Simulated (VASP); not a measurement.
# TiO2 (Anatase): the relaxed cell at several levels

How close do the usual functionals, with and without dispersion, come to the cell of TiO2 (Anatase)? The levels: LDA, PBEsol, PBE, r2SCAN, PBE + D3(BJ), r2SCAN + rVV10, BLYP + D3(BJ) and optB88-vdW. The start is a cell from a database of measured crystal structures.

Main program and level: VASP 6.6.1; LDA; plane waves and PAW (Ti_sv, O), in the first sound run; inputs show where later runs differ.

Experimental background.

“Preparation of hydrogen, fluorine and chlorine doped and co-doped titanium dioxide photocatalysts: a theoretical and experimental approach” (2021, pmc:7952686) quotes from earlier work for TiO2, anatase (single crystal, quoted from earlier work): lattice constant a (a = b, tetragonal cell) 3.782 Å [literature value quoted in the paper's theory part]; lattice constant c (c, tetragonal cell) 9.502 Å [literature value quoted in the paper's theory part].

Report form: the programs' logs are mostly left out.

## (1) Set-up

Before any relaxation, the start is as follows. Symmetry: I4_1/amd, No. 141, tetragonal system. Conventional cell: a = 3.784 Å, b = 3.784 Å, c = 9.515 Å, α = 90.00°, β = 90.00°, γ = 90.00°. Ti has 6 O at 1.93 to 1.98 Å nearest. Nearest to O lie 3 Ti at 1.93 to 1.98 Å. Farther neighbours and most contacts between anions are not listed.

## (2) Relaxation with LDA

Properties are meant for the cell that this level of theory prefers, so cell and atoms are relaxed first (ISIF = 3) until forces and stress are small; EDIFFG sets the threshold. LDA, the lowest rung, knows the local density alone.

Input file INCAR:

```
SYSTEM = TiO2
PREC = Accurate
ENCUT = 560
EDIFF = 1E-06
NELM = 100
ISMEAR = -1
SIGMA = 0.05
LREAL = .FALSE.
ALGO = Normal
GGA = CA
NBANDS = 30
LASPH = .TRUE.
LORBIT = 11
LWAVE = .FALSE.
LCHARG = .FALSE.
KPAR = 4
IBRION = 2
NSW = 60
ISIF = 3
EDIFFG = -0.01
```

Input file POSCAR:

```
TiO2
1.0
   -1.8921000000      1.8921000000      4.7573000000
    1.8921000000     -1.8921000000      4.7573000000
    1.8921000000      1.8921000000     -4.7573000000
Ti O
2 4
Direct
    0.0000000000      0.0000000000      0.0000000000
    0.7500000000      0.2500000000      0.5000000000
    0.2081000000      0.2081000000      0.0000000000
    0.9581000000      0.4581000000      0.5000000000
    0.5419000000      0.0419000000      0.5000000000
    0.7919000000      0.7919000000      0.0000000000
```

Input file KPOINTS:

```
Automatic mesh
0
Gamma
7 7 7
0 0 0
```

Potentials, in the order of the species: Ti_sv and O (PBE family, release 64).

The run is started by

```
mpirun -np 4 vasp_std
```

Elapsed: 82 s, on 4 MPI ranks of Intel Xeon 6975P-C (Granite Rapids), shared host; peak memory 1 GiB; 5.4 min of CPU time.

The gap is read on the k-mesh alone, so it is an upper bound where the band edges lie off the mesh. The PAW data sets were made with PBE, though LDA sets exist; this is a small mismatch. The run keeps the 16 symmetry operations of its start, so it cannot find a distortion of lower symmetry.

Step by step:

```csv
step,energy less that of the first step (eV),largest force (eV/Å),pressure (GPa),volume (Å³)
1,0.0000,0.0875,-5.50,68.13
2,0.0254,0.2985,8.33,64.35
3,-0.0294,0.0699,-0.04,66.49
4,-0.0294,0.0733,0.03,66.46
5,-0.0301,0.0234,0.07,66.40
6,-0.0302,0.0002,0.10,66.41
```

```
conventional cell, symmetrised  before  after  change
                         a (Å)   3.784  3.747  -1.0 %
                         b (Å)   3.784  3.747  -1.0 %
                         c (Å)   9.515  9.461  -0.6 %
              volume (Å³/atom)   11.35  11.07  -2.5 %
```

The relaxed structure:

```xyz
6
Lattice="-1.8735 1.8735 4.7305 1.8735 -1.8735 4.7305 1.8735 1.8735 -4.7305" Properties=species:S:1:pos:R:3 pbc="T T T"
Ti    0.0000    0.0000    0.0000
Ti    0.0000    1.8735    2.3653
O     0.0000    0.0000    1.9693
O     0.0000    1.8735    4.3346
O     0.0000    1.8735    0.3959
O     0.0000    0.0000    7.4917
```

This step gave:

```
electrons                       : 48
bands                           : 30
irreducible k-points            : 40
symmetry operations             : 16
free energy (TOTEN)             : -59.0022 eV
Fermi energy                    : 4.31 eV
pressure                        : 0.09986 GPa
metallic                        : no
valence top at k                : -0.4286, 0.4286, 0
conduction bottom at k          : 0, 0, 0
least direct gap at k           : -0.2857, -0.2857, 0.2857
SCF cycles over all ionic steps : 54
gap on the k-mesh               : 2.037 eV
least direct gap on the k-mesh  : 2.396 eV
```

It ends with forces under 0.001 eV/Å and a pressure of 0.10 GPa. The volume lies -2.5 % from that of the database's start, which holds the thermal and zero-point expansion of its experiment. The conventional cell has a = 3.747 and c = 9.461 Å.

## (3) Relaxation with PBEsol

This step: PBEsol; plane waves and PAW (Ti_sv, O) (VASP 6.6.1).

PBEsol restores the gradient expansion of exchange and is tuned for the cells of solids.

INCAR: that of step 2 with these lines changed.

```diff
@@ -9,3 +9,3 @@
 ALGO = Normal
-GGA = CA
+GGA = PS
 NBANDS = 30
```

POSCAR is that of step 2.

KPOINTS is that of step 2.

The run is started by

```
mpirun -np 4 vasp_std
```

It took 86 s on 4 MPI ranks; peak memory 1.2 GiB; 5.7 min of CPU time.

The PAW data sets were made with PBE, which is usual practice but a small mismatch for other functionals.

The steps of the relaxation:

```csv
step,energy less that of the first step (eV),largest force (eV/Å),pressure (GPa),volume (Å³)
1,0.0000,0.0119,-0.41,68.13
2,-0.0005,0.0164,0.42,67.84
3,-0.0006,0.0083,0.19,67.92
4,-0.0008,0.0324,-0.05,68.00
5,-0.0008,0.0312,-0.05,67.99
6,-0.0009,0.0224,-0.05,68.01
7,-0.0011,0.0043,-0.01,68.08
```

```
conventional cell, symmetrised  before  after  change
                         a (Å)   3.784  3.773  -0.3 %
                         b (Å)   3.784  3.773  -0.3 %
                         c (Å)   9.515  9.564  +0.5 %
              volume (Å³/atom)   11.35  11.35  -0.1 %
```

Final coordinates:

```xyz
6
Lattice="-1.8866 1.8866 4.7820 1.8866 -1.8866 4.7820 1.8866 1.8866 -4.7820" Properties=species:S:1:pos:R:3 pbc="T T T"
Ti    0.0000    0.0000    0.0000
Ti    0.0000    1.8866    2.3910
O     0.0000    0.0000    1.9843
O     0.0000    1.8866    4.3753
O     0.0000    1.8866    0.4066
O     0.0000    0.0000    7.5796
```

Numbers from this step:

```yaml
free_energy_toten: -56.2214 eV
fermi_energy: 4.308 eV
pressure: -0.01118 GPa
scf_cycles_over_all_ionic_steps: 52
gap_on_the_k_mesh: 2.079 eV
least_direct_gap_on_the_k_mesh: 2.415 eV
```

It ends at 11.35 Å³/atom, -0.1 % from the start, with -0.01 GPa left. The conventional cell has a = 3.773 and c = 9.564 Å.

## (4) Relaxation with PBE

This step: PBE; plane waves and PAW (Ti_sv, O) (VASP 6.6.1).

PBE, the usual starting point, adds the gradient of the density.

INCAR: that of step 3 with these lines changed.

```diff
@@ -9,3 +9,3 @@
 ALGO = Normal
-GGA = PS
+GGA = PE
 NBANDS = 30
```

POSCAR is that of step 3.

KPOINTS is that of step 3.

The run is started by

```
mpirun -np 4 vasp_std
```

It took 2.5 min on 4 MPI ranks; peak memory 1.2 GiB.

Relaxation path:

```csv
step,energy less that of the first step (eV),largest force (eV/Å),pressure (GPa),volume (Å³)
1,0.0000,0.1243,5.80,68.13
2,0.0190,0.3257,-6.45,72.26
3,-0.0324,0.0904,0.02,69.92
4,-0.0324,0.0863,0.12,69.88
5,-0.0335,0.0456,0.10,69.97
6,-0.0340,0.0142,0.01,70.09
7,-0.0347,0.0108,-0.09,70.15
8,-0.0358,0.0002,-0.37,70.32
9,-0.0358,0.0023,-0.41,70.35
10,-0.0360,0.0097,0.25,70.13
11,-0.0361,0.0053,0.01,70.21
```

| conventional cell, symmetrised | before | after | change |
| --- | --- | --- | --- |
| a (Å) | 3.784 | 3.803 | +0.5 % |
| b (Å) | 3.784 | 3.803 | +0.5 % |
| c (Å) | 9.515 | 9.712 | +2.1 % |
| volume (Å³/atom) | 11.35 | 11.70 | +3.1 % |

The atoms that moved most (Å, as changes of fractional coordinates times the final cell):

```
atom     dx     dy      dz  length
  O3  0.000  0.000  -0.016   0.016
  O4  0.000  0.000  -0.016   0.016
  O5  0.000  0.000   0.016   0.016
  O6  0.000  0.000   0.016   0.016
```

Final coordinates:

```cif
data_structure
_symmetry_space_group_name_H-M 'P 1'
_symmetry_Int_Tables_number 1
_cell_length_a 5.5508
_cell_length_b 5.5508
_cell_length_c 5.5508
_cell_angle_alpha 139.939
_cell_angle_beta 139.939
_cell_angle_gamma 57.946
_cell_volume 70.21
loop_
_atom_site_label
_atom_site_type_symbol
_atom_site_fract_x
_atom_site_fract_y
_atom_site_fract_z
_atom_site_occupancy
Ti1 Ti 0.00000 0.00000 0.00000 1
Ti2 Ti 0.75000 0.25000 0.50000 1
O3 O 0.20641 0.20641 0.00000 1
O4 O 0.95641 0.45641 0.50000 1
O5 O 0.54359 0.04359 0.50000 1
O6 O 0.79359 0.79359 0.00000 1
```

It ends at 11.70 Å³/atom, +3.1 % from the start, with 0.01 GPa left. The conventional cell has a = 3.803 and c = 9.712 Å.

## (5) Relaxation with r2SCAN

This step: r2SCAN; plane waves and PAW (Ti_sv, O) (VASP 6.6.1).

r2SCAN adds the kinetic-energy density, costs more than a GGA and is run with LASPH.

INCAR: that of step 4 with these lines changed.

```diff
@@ -9,5 +9,5 @@
 ALGO = Normal
-GGA = PE
+METAGGA = R2SCAN
+LASPH = .TRUE.
 NBANDS = 30
-LASPH = .TRUE.
 LORBIT = 11
```

POSCAR is that of step 4.

KPOINTS is that of step 4.

The run is started by

```
mpirun -np 4 vasp_std
```

Elapsed: 6.2 min, on 4 MPI ranks; peak memory 1.3 GiB.

The steps of the relaxation:

| step | energy less that of the first step (eV) | largest force (eV/Å) | pressure (GPa) | volume (Å³) |
| --- | --- | --- | --- | --- |
| 1 | 0.0000 | 0.0378 | 1.67 | 68.13 |
| 2 | 0.0027 | 0.1256 | -2.28 | 69.30 |
| 3 | -0.0026 | 0.0310 | 0.02 | 68.60 |
| 4 | -0.0026 | 0.0324 | 0.00 | 68.61 |
| 5 | -0.0029 | 0.0222 | -0.02 | 68.64 |
| 6 | -0.0032 | 0.0052 | -0.04 | 68.72 |
| 7 | -0.0032 | 0.0159 | -0.08 | 68.74 |
| 8 | -0.0033 | 0.0029 | -0.01 | 68.72 |

| conventional cell, symmetrised | before | after | change |
| --- | --- | --- | --- |
| a (Å) | 3.784 | 3.786 | +0.1 % |
| b (Å) | 3.784 | 3.786 | +0.1 % |
| c (Å) | 9.515 | 9.586 | +0.8 % |
| volume (Å³/atom) | 11.35 | 11.45 | +0.9 % |

Final coordinates:

```
Ti O
1.0
    -1.89320    1.89320    4.79319
     1.89320   -1.89320    4.79319
     1.89320    1.89320   -4.79319
Ti O
2 4
Cartesian
  0.0000 0.0000 0.0000
  0.0000 1.8932 2.3966
  0.0000 0.0000 1.9883
  0.0000 1.8932 4.3849
  0.0000 1.8932 0.4083
  0.0000 0.0000 7.5981
```

It ends at 11.45 Å³/atom, +0.9 % from the start, with -0.01 GPa left. The conventional cell has a = 3.786 and c = 9.586 Å.

## (6) Relaxation with PBE + D3(BJ)

This step: PBE with D3(BJ); plane waves and PAW (Ti_sv, O) (VASP 6.6.1).

A dispersion term adds the long-range attraction that semilocal functionals lack. D3 with Becke-Johnson damping keeps a finite attraction at short range.

INCAR: that of step 5 with these lines changed.

```diff
@@ -9,5 +9,6 @@
 ALGO = Normal
-METAGGA = R2SCAN
+GGA = PE
+IVDW = 12
+NBANDS = 30
 LASPH = .TRUE.
-NBANDS = 30
 LORBIT = 11
```

POSCAR is that of step 5.

KPOINTS is that of step 5.

The run is started by

```
mpirun -np 4 vasp_std
```

Wall time 78 s (4 MPI ranks); peak memory 1.3 GiB.

It ends at 11.46 Å³/atom, +1.0 % from the start, with 0.05 GPa left. The conventional cell has a = 3.793 and c = 9.565 Å. Against plain PBE, the dispersion term moves a by -0.3 % and c by -1.5 %.

## (7) Relaxation with r2SCAN + rVV10

This step: r2SCAN with rVV10; plane waves and PAW (Ti_sv, O) (VASP 6.6.1).

LUSE_VDW switches on a nonlocal correlation term for dispersion.

INCAR: that of step 6 with these lines changed.

```diff
@@ -9,6 +9,9 @@
 ALGO = Normal
-GGA = PE
-IVDW = 12
+METAGGA = R2SCAN
+LUSE_VDW = .TRUE.
+IVDW_NL = 2
+BPARAM = 11.95
+CPARAM = 0.0093
+LASPH = .TRUE.
 NBANDS = 30
-LASPH = .TRUE.
 LORBIT = 11
```

POSCAR is that of step 6.

KPOINTS is that of step 6.

The run is started by

```
mpirun -np 4 vasp_std
```

Wall time 12 min (4 MPI ranks); peak memory 2.3 GiB.

It ends at 11.37 Å³/atom, +0.2 % from the start, with 0.02 GPa left. The conventional cell has a = 3.784 and c = 9.532 Å. Against plain r2SCAN, the dispersion term moves a by -0.1 % and c by -0.6 %.

## (8) Relaxation with BLYP + D3(BJ)

This step: BLYP with D3(BJ); plane waves and PAW (Ti_sv, O) (VASP 6.6.1).

BLYP comes from molecular chemistry and underbinds dense solids.

Input file INCAR:

```
SYSTEM = TiO2
PREC = Accurate
ENCUT = 560
EDIFF = 1E-06
NELM = 100
ISMEAR = -1
SIGMA = 0.05
LREAL = .FALSE.
ALGO = Normal
GGA = B5
ALDAX = 1
AGGAX = 1
AGGAC = 1
ALDAC = 0
IVDW = 12
VDW_S6 = 1
VDW_S8 = 2.6996
VDW_A1 = 0.4298
VDW_A2 = 4.2359
NBANDS = 30
LASPH = .TRUE.
LORBIT = 11
LWAVE = .FALSE.
LCHARG = .FALSE.
KPAR = 4
IBRION = 2
NSW = 60
ISIF = 3
EDIFFG = -0.01
```

POSCAR is that of step 7.

KPOINTS is that of step 7.

The run is started by

```
mpirun -np 4 vasp_std
```

It took 1.9 min on 4 MPI ranks; peak memory 1.3 GiB.

It ends at 11.51 Å³/atom, +1.4 % from the start, with -0.01 GPa left. The conventional cell has a = 3.797 and c = 9.585 Å.

## (9) Relaxation with optB88-vdW

This step: optB88-vdW; plane waves and PAW (Ti_sv, O) (VASP 6.6.1).

optB88-vdW pairs nonlocal correlation with a B88-type exchange refitted to the binding of molecular dimers.

Input file INCAR:

```
SYSTEM = TiO2
PREC = Accurate
ENCUT = 560
EDIFF = 1E-06
NELM = 100
ISMEAR = -1
SIGMA = 0.05
LREAL = .FALSE.
ALGO = Normal
GGA = BO
AGGAC = 0
LUSE_VDW = .TRUE.
PARAM1 = 0.1833333333
PARAM2 = 0.22
LASPH = .TRUE.
NBANDS = 30
LORBIT = 11
LWAVE = .FALSE.
LCHARG = .FALSE.
KPAR = 4
IBRION = 2
NSW = 60
ISIF = 3
EDIFFG = -0.01
```

POSCAR is that of step 8.

KPOINTS is that of step 8.

The run is started by

```
mpirun -np 4 vasp_std
```

It took 6.8 min on 4 MPI ranks; peak memory 2.7 GiB; 27 min of CPU time.

It ends at 11.57 Å³/atom, +1.9 % from the start, with 0.07 GPa left. The conventional cell has a = 3.805 and c = 9.585 Å.

## (10) The cells as a table

This step: relaxed cells at several levels; plane waves and PAW (VASP 6.6.1).

This step runs nothing: it gathers the runs above.

Lengths are those of the conventional cell; cost is the wall time of each run, as given at its step, times its ranks, without the set-up around it. Results by level, by row:

```
         level  volume (Å³/atom)  change from the start (%)  a (Å)  c (Å)  cost (core minutes)
           LDA             11.07                       -2.5  3.747  9.461                 5.47
        PBEsol             11.35                       -0.1  3.773  9.564                 5.73
           PBE              11.7                        3.1  3.803  9.712                 10.2
        r2SCAN             11.45                        0.9  3.786  9.586                 24.9
  PBE + D3(BJ)             11.46                          1  3.793  9.565                  5.2
r2SCAN + rVV10             11.37                        0.2  3.784  9.532                 47.7
 BLYP + D3(BJ)             11.51                        1.4  3.797  9.585                 7.73
    optB88-vdW             11.57                        1.9  3.805  9.585                   27
```

## (11) Results

| Property | Result |
| --- | --- |
| volume, LDA | 11.07 Å³/atom |
| volume, PBEsol | 11.35 Å³/atom |
| volume, PBE | 11.70 Å³/atom |
| volume, r2SCAN | 11.45 Å³/atom |
| volume, PBE + D3(BJ) | 11.46 Å³/atom |
| volume, r2SCAN + rVV10 | 11.37 Å³/atom |
| volume, BLYP + D3(BJ) | 11.51 Å³/atom |
| volume, optB88-vdW | 11.57 Å³/atom |

For TiO2 (Anatase) the levels give volumes between 11.07 Å³/atom (LDA) and 11.70 Å³/atom (PBE), a spread of 5.7 %, while the cost of the finished runs spans a factor of 9.2. Within 1 % of experiment on every length: LDA, PBEsol, r2SCAN, PBE + D3(BJ), r2SCAN + rVV10, BLYP + D3(BJ) and optB88-vdW. The nearest, r2SCAN + rVV10, took 9.2 times the core time of PBE + D3(BJ) and lowers the largest miss from 0.66 to 0.32 %. Thermal and zero-point expansion, often some tenths of a per cent in length, bear on this order: with the measured lengths lowered by an assumed 0.4 % the nearest becomes LDA. The costs hold the number of ionic steps as well as the price of the functional. The closing table has room for seven levels; optB88-vdW stands in the table of levels alone. Adding D3(BJ) to PBE changes the volume by -2.0 % (a by -0.3 % and c by -1.5 %). Adding rVV10 to r2SCAN changes the volume by -0.7 % (a by -0.1 % and c by -0.6 %). Within 0.02 Å all end in space group I4_1/amd; the runs can't lower the symmetry of the start. Each is a single relaxation on the plane waves of the start cell, so larger changes of volume carry a basis-set error that was not tested here.

Computed beside measured:

| quantity | measured | LDA | PBEsol | PBE | r2SCAN | PBE + D3(BJ) | r2SCAN + rVV10 | BLYP + D3(BJ) |
| --- | --- | --- | --- | --- | --- | --- | --- | --- |
| lattice constant a (Å) | 3.782 | 3.747 (-0.9 %) | 3.773 (-0.2 %) | 3.803 (+0.5 %) | 3.786 (+0.1 %) | 3.793 (+0.3 %) | 3.784 (+0.0 %) | 3.797 (+0.4 %) |
| lattice constant c (Å) | 9.502 | 9.461 (-0.4 %) | 9.564 (+0.7 %) | 9.712 (+2.2 %) | 9.586 (+0.9 %) | 9.565 (+0.7 %) | 9.532 (+0.3 %) | 9.585 (+0.9 %) |

Measured values from pmc:7952686 (2021).

**Verdict.** For the lattice constant a, of the levels listed nearest comes r2SCAN + rVV10 (+0.0 %, good agreement) and farthest LDA (-0.9 %, fair agreement). For the lattice constant c, of the levels listed nearest comes r2SCAN + rVV10 (+0.3 %, good agreement) and farthest PBE (+2.2 %, a clear miss). The grades are ours: good and fair within 0.7 and 1.5 % for the lattice constant a and 0.8 and 2 % for the lattice constant c. For lattice constants the calculation has a static lattice, without zero-point motion or thermal expansion.

[Lines on the potential files, build, host, timing and source positions are cut from VASP's logs without a mark.]

[Logs are printed without paths, hosts, clocks, repeated set-up lines and the standing remarks that a program may print on its own settings, such as how far it seeks lower states.]

[Hosts, paths, dates, database ids (printed as entryN), source tags and the programs' standing remarks are cut or masked in the printed files.]

[A measured line is paired with the nearest computed mode of its activity, which favours agreement.]

[In band tables of VASP the shares of atoms and orbitals are scaled to a sum of 1 inside the atoms' spheres.]
